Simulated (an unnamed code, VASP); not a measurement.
## Sn3Se2S4 (SnS1.22Se0.78, CdI2-type hexagonal): VASP beside the unnamed code

Aim: how closely do two programs agree when they are given the same cell, functional and k mesh? The cell is invented: As first built, before any earlier steps moved the atoms or strained the cell (in the runner's words): 1x1x3 conventional cells of the SnS2 type (9 atoms: 4 S, 2 Se, 3 Sn); S/Se share their sites, the best of 600 random draws by like-pair counts in two shells; start lattice by linear mixing of the end members' cells; atoms moved at random by 0.02 A. It may not be a known or stable phase. Of the first pair: The cell is taken from a series of runs on this material, whose earlier steps may have relaxed, scaled, displaced or heated it; both programs get it as it stands.

Program: the unnamed code. Level of theory: plane waves, with VASP 6.6.1 beside it; PBE with D3(BJ) and LDA. Results are calculated unless marked as measured.

## Step 1: The structure

The cell holds 9 atoms: 4 S, 2 Se and 3 Sn. Cell: a = 3.706 Å, b = 3.706 Å, c = 17.918 Å, α = 90.0°, β = 90.0°, γ = 120.0°. It derives from SnS2 (SnS2 type, space group 164), repeated 1×1×3. As first built, before any earlier steps moved the atoms or strained the cell (in the runner's words): 1x1x3 conventional cells of the SnS2 type (9 atoms: 4 S, 2 Se, 3 Sn); S/Se share their sites, the best of 600 random draws by like-pair counts in two shells; start lattice by linear mixing of the end members' cells; atoms moved at random by 0.02 A.

## Step 2: unnamed code: relaxation of cell and atoms, PBE with D3(BJ)

The unnamed code runs on its default PAW (the set named soft_2) files.

The relaxed volume is the usual yardstick between codes: in a stiff, nearly cubic crystal its relative difference is about their pressure difference at one cell divided by the bulk modulus.

The input, input.yaml:

```yaml
crystal:
  lattice:
    - [3.70608, 0.0, 0.0]
    - [-1.85304, 3.20956, 0.0]
    - [0.0, 0.0, 17.91756]
  atoms:
    - { symbol: S, position: [0.33341, 0.66572, 0.08373] }
    - { symbol: S, position: [0.33114, 0.66368, 0.41578] }
    - { symbol: S, position: [0.34288, 0.66783, 0.74997] }
    - { symbol: S, position: [0.66929, 0.33089, 0.91624] }
    - { symbol: Se, position: [0.67337, 0.33967, 0.25074] }
    - { symbol: Se, position: [0.65884, 0.33365, 0.5833] }
    - { symbol: Sn, position: [0.99964, 0.99448, 0.99883] }
    - { symbol: Sn, position: [0.99657, 0.99446, 0.33215] }
    - { symbol: Sn, position: [0.00243, 0.00568, 0.66681] }
kpoints:
  mp_grid: { grid: [6, 6, 1] }
hamiltonian:
  xc: pbe
  dispersion: d3bj
scf:
  occupations: { method: fermi_dirac, width: 0.01 }
output:
  forces: true
  stress: true
relax:
  f_tol: 0.02
  max_steps: 45
  cell: { stress_tol: 0.1 }
```

Command:

```bash
dft run input.yaml --threads 8 --pin off --max-ram 15360MiB --backend cpu --events-out ev --progress --plain --runs-dir out
```

Numbers of over 12 decimals in the logs are rounded to 6 here.

The program printed:

```text
The last accepted step is kept in <dir> (removed where the run ends without a failure and the disk answers)
Engine: dft, aarch64-unknown-linux-gnu
Pseudopotentials: kind: paw
Pseudopotential: S, paw, valence charge 6, recommended cutoff 420 eV (normal), S.paw
Pseudopotential: Se, paw, valence charge 16, recommended cutoff 420 eV (normal), Se.paw
Pseudopotential: Sn, paw, valence charge 14, recommended cutoff 420 eV (normal), Sn.paw
Functional definition: PBE
  parameter kappa = 0.804
  parameter beta = 0.066725
  exchange = pbe_x(kappa = kappa, mu = beta*pi^2/3)
  correlation = pbe_c(beta = beta)
Crystal: 9 atoms, lattice volume = 213.127 Å³
Basis set: ecut = 420 eV, 4175 PW (Γ), exchange–correlation on 50×50×240 points (8 copies of the dense FFT grid, shifted against one another)
Bands: 59, of which v1, the nominal top of the filled ones, is band 49 counted from 1 (48 counted from 0)
Symmetry: 1 space group operations
Space group: P1 (ITA 1), of the structure as read, at distance tolerance 6.0e-5 Å
k-points: 20 of 36 (time reversal used)
Non-local potential: S, projectors of the file, l = 0: 2, l = 1: 2, l = 2: 2
Non-local potential: Se, projectors of the file, l = 0: 2, l = 1: 2, l = 2: 3, l = 3: 1
Non-local potential: Sn, projectors of the file, l = 0: 2, l = 1: 2, l = 2: 2, l = 3: 2
PAW form: soft (Blöchl's): semilocal exchange-correlation on the pseudo side does not see the compensation charge
PAW one-centre angular grid: S, 110 points (default); XC on 64 Gauss nodes
PAW one-centre angular grid: Se, 590 points (default); XC on 64 Gauss nodes
PAW one-centre angular grid: Sn, 590 points (default); XC on 64 Gauss nodes
Initial density: superposition of atomic densities (neutral atoms: chi_scale 0, normalization atom), corrected by the library's trained network
Initial wavefunctions: pseudopotential atomic-orbital guess
Functional: x = pbe(κ = 0.804, μ = 0.219515), c = pbe(β = 0.066725)
SCF iter   1: F=—  HF=-32624.823749 eV  |F-HF|=—  |Δ(HF+E_count)|=         —  Δρ=1.42e-3  dr2=1.29e-2  ethr=1.77e-3  ⟨swp⟩=7.2  Hψ=4771  notcnv=0
preconditioner: auto → Resta (q_TF=auto, 2.397 Å⁻¹)  ε∞=3.1  [insulator: Δε(μ)=1.139 eV  Ē_g=15.642 eV  σ=0.010 eV  W_gap=1.00  n_scr=54 (ndim 8)  ℏωp=22.5 eV  f_vac=0.039  D(μ)=0.00/eV (n_scr^D=0)  ε∞_Penn≈3.1]
SCF iter   2: F=—  HF=-32624.818743 eV  |F-HF|=—  |Δ(HF+E_count)|=   5.01e-3  Δρ=8.08e-4  dr2=3.29e-3  ethr=1.32e-5  ⟨swp⟩=3.9  Hψ=2524  notcnv=0  defer=82
SCF iter   3: F=—  HF=-32624.818400 eV  |F-HF|=—  |Δ(HF+E_count)|=   3.42e-4  Δρ=4.38e-4  dr2=1.74e-3  ethr=3.35e-6  ⟨swp⟩=3.2  Hψ=2112  notcnv=0  defer=82
SCF iter   4: F=—  HF=-32624.818279 eV  |F-HF|=—  |Δ(HF+E_count)|=   1.21e-4  Δρ=1.86e-4  dr2=1.42e-4  ethr=1.77e-6  ⟨swp⟩=2.0  Hψ=1411  notcnv=0  defer=82
SCF iter   5: F=—  HF=-32624.818259 eV  |F-HF|=—  |Δ(HF+E_count)|=   2.05e-5  Δρ=7.72e-5  dr2=1.90e-5  ethr=1.45e-7  ⟨swp⟩=2.0  Hψ=2078  notcnv=0  defer=82
SCF iter   6: F=—  HF=-32624.818351 eV  |F-HF|=—  |Δ(HF+E_count)|=   9.21e-5  Δρ=3.40e-5  dr2=9.15e-6  ethr=1.94e-8  ⟨swp⟩=2.0  Hψ=1440  notcnv=0  defer=82
SCF iter   7: F=—  HF=-32624.818351 eV  |F-HF|=—  |Δ(HF+E_count)|=   2.44e-7  Δρ=1.80e-5  dr2=2.03e-6  ethr=9.34e-9  ⟨swp⟩=2.0  Hψ=1305  notcnv=0  defer=82
SCF iter   8: F=—  HF=-32624.818351 eV  |F-HF|=—  |Δ(HF+E_count)|=   1.26e-7  Δρ=6.97e-6  dr2=1.36e-7  ethr=2.07e-9  ⟨swp⟩=2.0  Hψ=1304  notcnv=0  defer=82
SCF iter   9: F=-32624.818351 eV  HF=-32624.818351 eV  |F-HF|=1.59e-8  |Δ(HF+E_count)|=   7.13e-8  Δρ=1.93e-6  dr2=7.35e-9  ethr=1.02e-10  ⟨swp⟩=4.0  Hψ=3959  notcnv=0
SCF 1 converged in 9 iterations: F = -32624.818351 eV  dr2 = 7.35e-9
  greatest PAW one-centre occupation: 1.000 electrons in one spin orbital (limit 2), on the Se atom at site 4 (counted from 0), in its partial waves of l = 2
relax step   1: F+E_penalty+E_count = -32624.81835083 eV  Δ(F+E_penalty+E_count) = +0.000e0 eV  max|allowed force component| = 1.800e0 eV/Å  Δτ_max = 0.0000 Å  P = +2.186 GPa  Ω = 213.127 Å³  (9 SCF iters, dr2 threshold 1.00e-7 eV, accepted)
[...]
relax step   2: F+E_penalty+E_count = -32624.87609282 eV  Δ(F+E_penalty+E_count) = -5.774e-2 eV  max|allowed force component| = 1.352e0 eV/Å  Δτ_max = 0.1933 Å  P = -1.272 GPa  Ω = 215.503 Å³  energy of the carried Pulay correction = -6.088e-4 eV  (9 SCF iters, dr2 threshold 9.00e-7 eV, accepted)
[...]
relax step   3: F+E_penalty+E_count = -32625.06331571 eV  Δ(F+E_penalty+E_count) = -1.872e-1 eV  max|allowed force component| = 2.200e-1 eV/Å  Δτ_max = 0.1699 Å  P = -0.424 GPa  Ω = 214.947 Å³  energy of the carried Pulay correction = -4.669e-4 eV  (9 SCF iters, dr2 threshold 9.00e-7 eV, accepted)
[...]
relax step   4: F+E_penalty+E_count = -32625.06768703 eV  Δ(F+E_penalty+E_count) = -4.371e-3 eV  max|allowed force component| = 2.077e-1 eV/Å  Δτ_max = 0.1602 Å  P = +0.255 GPa  Ω = 210.274 Å³  energy of the carried Pulay correction = +7.401e-4 eV  (8 SCF iters, dr2 threshold 9.00e-7 eV, accepted)
[...]
relax step   5: F+E_penalty+E_count = -32625.07980996 eV  Δ(F+E_penalty+E_count) = -1.212e-2 eV  max|allowed force component| = 3.864e-2 eV/Å  Δτ_max = 0.0748 Å  P = -0.002 GPa  Ω = 213.567 Å³  energy of the carried Pulay correction = -1.131e-4 eV  (7 SCF iters, dr2 threshold 9.00e-7 eV, accepted)
[...]
relax step   6: F+E_penalty+E_count = -32625.08018952 eV  Δ(F+E_penalty+E_count) = -3.796e-4 eV  max|allowed force component| = 3.967e-3 eV/Å  Δτ_max = 0.0227 Å  P = +0.032 GPa  Ω = 213.331 Å³  energy of the carried Pulay correction = -5.246e-5 eV  (8 SCF iters, dr2 threshold 9.33e-8 eV, accepted)
[...]
relax step   7: F+E_penalty+E_count = -32625.08030997 eV  Δ(F+E_penalty+E_count) = -1.205e-4 eV  max|allowed force component| = 3.985e-3 eV/Å  Δτ_max = 0.0000 Å  P = +0.030 GPa  Ω = 213.331 Å³  stress off target by 4.15e-2 GPa  SCF on the basis re-selected at this cell (its energy is not comparable with the rows above)  (5 SCF iters)
basis re-selected at this cell: Δ(F+E_penalty+E_count) = -1.205e-4 eV, ΔP = -0.002 GPa vs the last step (what re-selecting the basis moved, of the pressure what is left beyond the Pulay correction that the steps carried, after the strain that the cell walked since its last selection, with what the two solves' SCF thresholds leave and, on support functions, any second-order correction that the steps lacked; it is no m [...]
SCF converged after 5 iterations
Free energy (F): -32625.080310 eV
Harris-Foulkes:  -32625.080310 eV  (|F-HF|=6.77e-10)
Internal energy: -32625.080310 eV  (E = F + TS)
E sigma→0 (E₀):  -32625.080310 eV
Fermi energy:    7.759456 eV
--- Per-component energies (eV) ---
  E_band       = -1103.574164
  E_kinetic    = 1225.690642
  E_local      = -10679.776594  (includes V_loc(G=0)·N_el)
  E_nonlocal   = -1168.686493
  E_hartree    = 5511.043943
  E_xc         = -1739.251146
  E_vxc        = -828.826754  (∫ρ·V_xc dr)
  E_paw        = -18649.772399  (= ΣΔE_a)
  E_vpaw       = -674.062341  (= ΣTr[D̂ρ^β])
  E_aug_tail   = -0.001194  (compensation charges beyond the density's cutoff)
  E_ewald      = -7121.284595
  E_disp       = -3.042475  (pairwise vdW)
  E_smearing   = -0.000000  (= −TS)
  E_closure    = 0.000000  (closes the sum)
  Σ components = -32625.080310   (vs F -32625.080310, Δ=0.00e0)
--- Forces (eV/Å), atoms counted from 1 ---
  atom   1  S     -0.00010996    -0.00041090     0.00147694
  atom   2  S     -0.00001017    -0.00024703     0.00121678
  atom   3  S     -0.00009334    -0.00012368    -0.00398553
  atom   4  S     -0.00026113     0.00011885     0.00265938
  atom   5  Se     0.00016669     0.00013788    -0.00023554
  atom   6  Se    -0.00009918     0.00017571     0.00247662
  atom   7  Sn     0.00038468     0.00043461    -0.00284133
  atom   8  Sn    -0.00029728    -0.00006273     0.00061844
  atom   9  Sn     0.00031953    -0.00002268    -0.00138811
  max |Σ_I F_I| component: 2.34e-6 eV/Å
--- Stress (GPa, compression-positive) ---
        0.041524       0.000068      -0.000601
        0.000068       0.040874       0.000004
       -0.000601       0.000004       0.007965
  P = ⅓ Tr σ = 0.0301 GPa (0.301 kbar)
--- Relaxed structure (6 steps of the walk, 6 accepted, 1 SCFs on fresh bases) ---
  F+E_penalty+E_count = -32625.08030997 eV   max|allowed force component| = 3.985e-3 eV/Å   (the final SCF, on the basis selected at the relaxed cell)
  cell:  # Å, volume = 213.3310 Å³
    - [3.725627, 5.66631193820321e-7, 0.000112643]
    - [-1.862813, 3.226517, -0.000245397]
    - [0.000544588, -0.00105553, 17.746824]
  atoms:
    - { symbol: S, position: [0.334120, 0.666200, 0.079008] }
    - { symbol: S, position: [0.334348, 0.666419, 0.417773] }
    - { symbol: S, position: [0.334093, 0.666246, 0.755765] }
    - { symbol: S, position: [0.667428, 0.332738, 0.914737] }
    - { symbol: Se, position: [0.667654, 0.332965, 0.243770] }
    - { symbol: Se, position: [0.667424, 0.332817, 0.581837] }
    - { symbol: Sn, position: [1.000743, 0.999442, 0.996629] }
    - { symbol: Sn, position: [1.001020, 0.999700, 0.334965] }
    - { symbol: Sn, position: [0.000740991, -0.000465853, 0.673067] }
```

It took 20 s on 8 threads of Arm Neoverse V1, shared host; peak memory 0.91 GiB.

[end of part 1 of 3]

[Lines on the potential files, build, host, timing and source positions are cut from VASP's logs without a mark.]

[Logs are printed without paths, hosts, clocks, repeated set-up lines and the standing remarks that a program may print on its own settings, such as how far it seeks lower states.]

[Hosts, paths, dates, database ids (printed as entryN), source tags and the programs' standing remarks are cut or masked in the printed files.]

[VASP runs that did not converge can be left out without a line of their own.]
